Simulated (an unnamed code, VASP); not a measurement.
# TlF in two plane-wave programs

Aim: how closely do two programs agree when they are given the same cell, functional and k mesh?

Program: the unnamed code. Level of theory: plane waves, with VASP 6.6.1 beside it; single point at LDA. Results are calculated unless marked as measured.

The database entry behind the starting cell is an old determination (1935), so it need not match the best structure at ambient conditions.

**1. The structure**

Symmetry: Fmmm, No. 69, orthorhombic system. Conventional cell: a = 5.180 Å, b = 5.495 Å, c = 6.080 Å, α = 90.00°, β = 90.00°, γ = 90.00°. Nearest to Tl lie 2 F at 2.59 Å. F has 2 Tl at 2.59 Å nearest. Farther neighbours and most contacts between anions are not listed.

**2. VASP: single point, LDA**

With cell and atoms fixed, the geometry can't cause a difference; cores, projectors, grids and the points listed under the comparison can.

Lines of VASP's logs that name or quote its potential files are left out.

File INCAR:

```
SYSTEM = TlF
PREC = Accurate
ENCUT = 520
EDIFF = 1E-07
NELM = 100
ISMEAR = 0
SIGMA = 0.01
LREAL = .FALSE.
ALGO = Normal
GGA = CA
NBANDS = 16
LORBIT = 11
LWAVE = .FALSE.
LCHARG = .FALSE.
KPAR = 2
```

File POSCAR:

```
TlF
1.0
    0.0000000000      2.7475000000      3.0400000000
    2.5900000000      0.0000000000      3.0400000000
    2.5900000000      2.7475000000      0.0000000000
Tl F
1 1
Direct
    0.0000000000      0.0000000000      0.0000000000
    0.5000000000      0.5000000000      0.5000000000
```

File KPOINTS:

```
Automatic mesh
0
Gamma
6 6 6
0 0 0
```

Potentials, in the order of the species: Tl_d and F (PBE family, release 64).

The run is started by

```sh
> mpirun -np 2 vasp_std
```

Numbers of over 12 decimals in the logs are rounded to 6 here.

What it wrote:

```text
[banner, memory and clock lines left out]
running    2 mpi-ranks, on    1 nodes
 distrk:  each k-point on    1 cores,    2 groups
 distr:  one band on    1 cores,    1 groups

 POSCAR found type information on POSCAR TlF
 POSCAR found :  2 types and       2 ions
|                                                                             |
|               ----> ADVICE to this user running VASP <----                  |
|                                                                             |
|     You enforced a specific xc type in the INCAR file but a different       |
|     [... a line on the potential file left out ...]
|     I HOPE YOU KNOW WHAT YOU ARE DOING!                                     |
|                                                                             |

 LDA part: xc-table for (Slater(with rela. corr.)+CA(PZ))
 , standard interpolation
 POSCAR, INCAR and KPOINTS ok, starting setup
 FFT: planning ... GRIDC
 FFT: planning ... GRID_SOFT
 FFT: planning ... GRID
 WAVECAR not read
 entering main loop
       N       E                     dE             d eps       ncg     rms          rms(c)
DAV:   1     0.957333448798E+02    0.95733E+02   -0.11019E+04  1536   0.115E+03
DAV:   2    -0.695997581825E+01   -0.10269E+03   -0.10005E+03  1776   0.263E+02
DAV:   3    -0.952303440921E+01   -0.25631E+01   -0.25597E+01  1816   0.403E+01
DAV:   4    -0.953421598744E+01   -0.11182E-01   -0.11181E-01  1928   0.291E+00
DAV:   5    -0.953431081176E+01   -0.94824E-04   -0.94824E-04  1864   0.266E-01    0.547E+00
DAV:   6    -0.850533650807E+01    0.10290E+01   -0.42041E+00  1480   0.192E+01    0.326E+00
DAV:   7    -0.846267773745E+01    0.42659E-01   -0.36595E-01  1576   0.425E+00    0.160E+00
DAV:   8    -0.843020736031E+01    0.32470E-01   -0.75606E-02  1640   0.232E+00    0.265E-01
DAV:   9    -0.842973715849E+01    0.47020E-03   -0.63262E-03  1832   0.498E-01    0.938E-02
DAV:  10    -0.842984322026E+01   -0.10606E-03   -0.88674E-04  1696   0.241E-01    0.398E-02
DAV:  11    -0.842982243540E+01    0.20785E-04   -0.43810E-04  1648   0.157E-01    0.247E-02
DAV:  12    -0.842980302954E+01    0.19406E-04   -0.10595E-04  1648   0.703E-02    0.587E-03
DAV:  13    -0.842980224785E+01    0.78169E-06   -0.90794E-06  1752   0.207E-02    0.114E-03
DAV:  14    -0.842980229731E+01   -0.49457E-07   -0.43913E-07  1840   0.425E-03
   1 F= -.84298023E+01 E0= -.84298023E+01  d E =-.270751E-74
```

Parts of OUTCAR (step 2):

```text
ion  position               nearest neighbor table
   1  0.000  0.000  0.000-   2 2.59   2 2.59   2 2.75   2 2.75
   2  0.500  0.500  0.500-   1 2.59   1 2.59   1 2.75   1 2.75

  LATTYP: Found a face centered orthorhombic cell.
 ALAT       =     5.1800000000
 B/A-ratio  =     1.0608108108
 C/A-ratio  =     1.1737451737

 Subroutine GETGRP returns: Found  8 space group operations
 (whereof  8 operations were pure point group operations)

The static configuration has the point symmetry D_2h.

 Found     46 irreducible k-points:

   k-points           NKPTS =     46   k-points in BZ     NKDIM =     46   number of bands    NBANDS=     16

   dimension x,y,z NGX =    30 NGY =   30 NGZ =   28
   dimension x,y,z NGXF=    60 NGYF=   60 NGZF=   56

   ENCUT  =  520.0 eV  38.22 Ry    6.18 a.u.   7.62  7.43  7.02*2*pi/ulx,y,z

   NELECT =      20.0000    total number of electrons

 k-points in reciprocal lattice and weights: Automatic mesh
   0.00000000  0.00000000  0.00000000       0.005
   0.16666667  0.00000000  0.00000000       0.037
   0.33333333  0.00000000 -0.00000000       0.037
   0.50000000  0.00000000 -0.00000000       0.019
   0.16666667  0.16666667  0.00000000       0.009
   0.33333333  0.16666667 -0.00000000       0.037
   0.50000000  0.16666667 -0.00000000       0.037
  -0.33333333  0.16666667  0.00000000       0.037
  -0.16666667  0.16666667 -0.00000000       0.019
[...]
-0.16666667  0.33333333  0.50000000       0.009
   0.00000000  0.50000000  0.50000000       0.005

 average (electrostatic) potential at core
       1 -85.2394       2 -75.1163

 E-fermi :   2.2721

 k-point     1 :       0.0000    0.0000    0.0000
  band No.  band energies     occupation
    ...
      6      -7.1105      2.00000
      7      -2.9253      2.00000
      8      -0.8951      2.00000
      9      -0.6732      2.00000
     10      -0.4833      2.00000
     11      10.7162      0.00000
     12      11.9867      0.00000
     13      12.8170      0.00000
     14      14.1612      0.00000
     15      14.9356      0.00000
    ...

 k-point     2 :       0.1667    0.0000    0.0000
  band No.  band energies     occupation
    ...
      6      -7.1621      2.00000
      7      -3.1053      2.00000
      8      -0.6637      2.00000
      9      -0.5162      2.00000
     10      -0.1664      2.00000
     11       8.7950      0.00000
     12      10.4863      0.00000
     13      11.7686      0.00000
     14      13.2798      0.00000
     15      15.8106      0.00000
    ...

 k-point     3 :       0.3333    0.0000   -0.0000
  band No.  band energies     occupation
    ...
      6      -7.1639      2.00000
      7      -3.2449      2.00000
      8      -0.4491      2.00000
      9      -0.4102      2.00000
     10       1.0269      2.00000
     11       5.7067      0.00000
     12       9.0850      0.00000
     13      10.6509      0.00000
     14      12.9742      0.00000
     15      16.3909      0.00000
    ...

  Total        0.2271008     -0.6677834     -1.1847198      0.0000000      0.0000000      0.0000000
  in kB        8.4098485    -24.7289203    -43.8717741      0.0000000      0.0000000      0.0000000
  external PRESSURE =     -20.0636153 kB  Pullay stress =       0.0000000 kB

  energy-cutoff  :      520.00
  volume of cell :       43.27
      direct lattice vectors                 reciprocal lattice vectors
     0.000000000  2.747500000  3.040000000    -0.193050193  0.181983621  0.164473684
     2.590000000  0.000000000  3.040000000     0.193050193 -0.181983621  0.164473684
     2.590000000  2.747500000  0.000000000     0.193050193  0.181983621 -0.164473684

 POSITION                                       TOTAL-FORCE (eV/Angst)
 -----------------------------------------------------------------------------------
      0.00000      0.00000      0.00000         0.000000      0.000000      0.000000
      2.59000      2.74750      3.04000        -0.000000     -0.000000     -0.000000
 -----------------------------------------------------------------------------------
    total drift:                                0.000000      0.000000      0.000000

  FREE ENERGIE OF THE ION-ELECTRON SYSTEM (eV)
  ---------------------------------------------------
  free  energy   TOTEN  =        -8.4298022973 eV

  energy  without entropy=       -8.4298022973  energy(sigma->0) =       -8.42980230

 total charge
# of ion       s       p       d       tot
------------------------------------------
    1        1.291   0.129   9.679  11.099
    2        1.736   4.267   0.000   6.003
--------------------------------------------------
tot          3.027   4.396   9.679  17.102

[... 3 further parts left out ...]
```

The PAW data sets were made with PBE, though LDA sets exist; this is a small mismatch.

**3. The unnamed code: single point, LDA**

The unnamed code runs on its default PAW (the set named soft_2) files.

The same cell, functional (in two slightly different forms), mesh and smearing now go to the unnamed code, which takes its cutoff from its data sets.

File input.yaml:

```yaml
crystal:
  lattice:
    - [0.0, 2.7475, 3.04]
    - [2.59, 0.0, 3.04]
    - [2.59, 2.7475, 0.0]
  atoms:
    - { symbol: Tl, position: [0.0, 0.0, 0.0] }
    - { symbol: F, position: [0.5, 0.5, 0.5] }
hamiltonian:
  xc: lda
  pseudopotentials: { kind: paw }
kpoints:
  mp_grid: { grid: [6, 6, 6] }
scf:
  occupations: { method: gaussian, width: 0.01 }
  n_extra_bands: 4
output:
  forces: true
  stress: true
  eigenvalues: true
```

The run is started by

```sh
> dft run input.yaml --threads 2 --pin off --max-ram 4608MiB --backend cpu --events-out ev --progress --plain --runs-dir out
```

What it wrote:

```text
scf.n_extra_bands = 4 over 10 filled bands (N_el = 20.0): the run solves 14 bands
Engine: dft, aarch64-unknown-linux-gnu
Pseudopotentials: kind: paw
Pseudopotential: Tl, paw, valence charge 13, recommended cutoff 420 eV (normal), Tl.paw
Pseudopotential: F, paw, valence charge 7, recommended cutoff 420 eV (normal), F.paw
Functional definition: SPW92
  exchange = slater_x
  correlation = pw_c
Crystal: 2 atoms, lattice volume = 43.265 Å³
Basis set: ecut = 420 eV, 831 PW (Γ)
Bands: 14, of which v1, the nominal top of the filled ones, is band 10 counted from 1 (9 counted from 0)
Symmetry: 8 space group operations
Space group: Fmmm (ITA 69), of the structure as read, at distance tolerance 3.5e-5 Å
k-points: 46 of 216
Non-local potential: Tl, projectors of the file, l = 0: 2, l = 1: 2, l = 2: 2, l = 3: 1
Non-local potential: F, projectors of the file, l = 0: 2, l = 1: 2, l = 2: 1
PAW form: soft (Blöchl's): semilocal exchange-correlation on the pseudo side does not see the compensation charge
PAW frozen core: Tl, regenerated for the run's functional, and the local potential with it (the file was generated under x = pbe(κ = 0.804, μ = 0.219515), c = pbe(β = 0.066725))
PAW frozen core: F, regenerated for the run's functional, and the local potential with it (the file was generated under x = pbe(κ = 0.804, μ = 0.219515), c = pbe(β = 0.066725))
PAW one-centre angular grid: Tl, 590 points (default); XC on 64 Gauss nodes
PAW one-centre angular grid: F, 110 points (default); XC on 64 Gauss nodes
Initial density: superposition of atomic densities (neutral atoms: chi_scale 0, normalization atom), corrected by the library's trained network
Initial wavefunctions: pseudopotential atomic-orbital guess
Functional: x = slater, c = lda
SCF iter   1: F=—  HF=-11940.647280 eV  |F-HF|=—  |Δ(HF+E_count)|=         —  Δρ=1.66e-2  dr2=9.54e-2  ethr=1.77e-3  ⟨swp⟩=6.1  Hψ=3445  notcnv=0
preconditioner: auto → none  [insulator: Δε(μ)=1.548 eV  Ē_g=14.994 eV  σ=0.010 eV  W_gap=1.00  n_scr=12 (ndim 8)  ℏωp=25.2 eV  f_vac=0.039  D(μ)=0.00/eV (n_scr^D=0)  ε∞_Penn≈3.8]
SCF iter   2: F=—  HF=-11940.638123 eV  |F-HF|=—  |Δ(HF+E_count)|=   9.16e-3  Δρ=1.50e-2  dr2=6.38e-2  ethr=4.77e-4  ⟨swp⟩=2.0  Hψ=1645  notcnv=0
SCF iter   3: F=—  HF=-11940.621844 eV  |F-HF|=—  |Δ(HF+E_count)|=   1.63e-2  Δρ=1.29e-3  dr2=4.25e-4  ethr=3.19e-4  ⟨swp⟩=2.0  Hψ=1248  notcnv=0
SCF iter   4: F=—  HF=-11940.621683 eV  |F-HF|=—  |Δ(HF+E_count)|=   1.61e-4  Δρ=4.54e-4  dr2=2.94e-5  ethr=2.12e-6  ⟨swp⟩=2.2  Hψ=1320  notcnv=0
SCF iter   5: F=—  HF=-11940.621674 eV  |F-HF|=—  |Δ(HF+E_count)|=   8.21e-6  Δρ=1.74e-5  dr2=2.01e-7  ethr=1.47e-7  ⟨swp⟩=2.1  Hψ=1108  notcnv=0
SCF iter   6: F=-11940.621674 eV  HF=-11940.621674 eV  |F-HF|=4.67e-9  |Δ(HF+E_count)|=   5.77e-8  Δρ=8.11e-6  dr2=1.35e-8  ethr=5.00e-10  ⟨swp⟩=4.9  Hψ=2537  notcnv=0
SCF 1 converged in 6 iterations: F = -11940.621674 eV  dr2 = 1.35e-8
  greatest PAW one-centre occupation: 0.970 electrons in one spin orbital (limit 2), on the Tl atom at site 0 (counted from 0), in its partial waves of l = 2
SCF converged after 6 iterations
Free energy (F): -11940.621674 eV
Harris-Foulkes:  -11940.621674 eV  (|F-HF|=4.67e-9)
Internal energy: -11940.621674 eV  (E = F + TS)
E sigma→0 (E₀):  -11940.621674 eV
Fermi energy:    6.120535 eV
--- Per-component energies (eV) ---
  E_band       = -54.639408
  E_kinetic    = 535.816655
  E_local      = -1545.164595  (includes V_loc(G=0)·N_el)
  E_nonlocal   = 397.884184
  E_hartree    = 569.380455
  E_xc         = -306.799653
  E_vxc        = -243.638201  (∫ρ·V_xc dr)
  E_paw        = -10053.231214  (= ΣΔE_a)
  E_vpaw       = -338.300892  (= ΣTr[D̂ρ^β])
  E_aug_tail   = 0.002036  (compensation charges beyond the density's cutoff)
  E_ewald      = -1538.481234
  E_core_change = -0.028309  (= ΣΔE_core)
  E_smearing   = -0.000000  (= −TS)
  E_closure    = 0.000000  (closes the sum)
  Σ components = -11940.621674   (vs F -11940.621674, Δ=0.00e0)
--- Forces (eV/Å), atoms counted from 1 ---
  atom   1  Tl     0.00000000     0.00000000     0.00000000
  atom   2  F      0.00000000    -0.00000000    -0.00000000
  max |Σ_I F_I| component: 4.56e-29 eV/Å
--- Stress (GPa, compression-positive) ---
        0.854385      -0.000000       0.000000
       -0.000000      -2.359477       0.000000
        0.000000       0.000000      -4.201717
  P = ⅓ Tr σ = -1.9023 GPa (-19.023 kbar)
--- Band table (eV; the first three rows and the last of 46) ---
  k-point 0: bands = [... 6 lower, 0.1645, 2.2139, 2.4354, 2.6248, 13.8135, 15.0780, 15.9046, 17.2775]
  k-point 1: bands = [... 6 lower, -0.0120, 2.4437, 2.5912, 2.9372, 11.8942, 13.5844, 14.8628, 16.3840]
  k-point 2: bands = [... 6 lower, -0.1496, 2.6573, 2.6955, 4.1227, 8.8118, 12.1894, 13.7507, 16.0707]
  k-point 45: bands = [... 6 lower, 1.4628, 1.9683, 2.2414, 2.2544, 8.2189, 12.7745, 13.1663, 14.6466]
```

Run time: 1.6 s. Hardware: 2 threads of Arm Neoverse N1, shared host; peak memory 0.28 GiB.

The run ends at a pressure of -1.90 GPa.

**4. Differences**

Known differences besides the potentials themselves: the two LDA forms differ slightly; the cutoff is 420 eV in the unnamed code and 520 eV in VASP; the unnamed code makes its cores anew for this functional, VASP keeps those of its PBE data sets; VASP's log shows a relativistic correction to its local exchange, the unnamed code's none. Total energies have different zeros and are not compared.

The two programs side by side:

```csv
quantity,unnamed code,VASP,difference
pressure (GPa),-1.90,-2.01,+0.10
pressure without the unnamed code's Pulay correction (GPa),-2.33,-2.01,-0.32
gap on the k mesh (eV),1.787,1.751,+0.036
```

A gap on the mesh is an upper bound, since the band edges may lie between its points; neither run holds spin-orbit coupling, which can move the band edges of a compound of Tl. The unnamed code's pressure holds a Pulay correction of 0.42 GPa; VASP's holds none.

**5. Results**

```
difference in gap on the k mesh (single point, LDA) : 0.036 eV
```

What this shows: The difference in gap on the k mesh is 0.036 eV (single point, LDA), within the 0.08 eV picked in this series as the mark of a large difference. How closely two codes agree says nothing of how well the functional describes the real material.

[Lines on the potential files, build, host, timing and source positions are cut from VASP's logs without a mark.]

[Logs are printed without paths, hosts, clocks, repeated set-up lines and the standing remarks that a program may print on its own settings, such as how far it seeks lower states.]

[Hosts, paths, dates, database ids (printed as entryN), source tags and the programs' standing remarks are cut or masked in the printed files.]

[VASP's PBE data sets in a run with another functional are called a small mismatch above; for pressures it isn't always small: they can move by 1 GPa and more.]
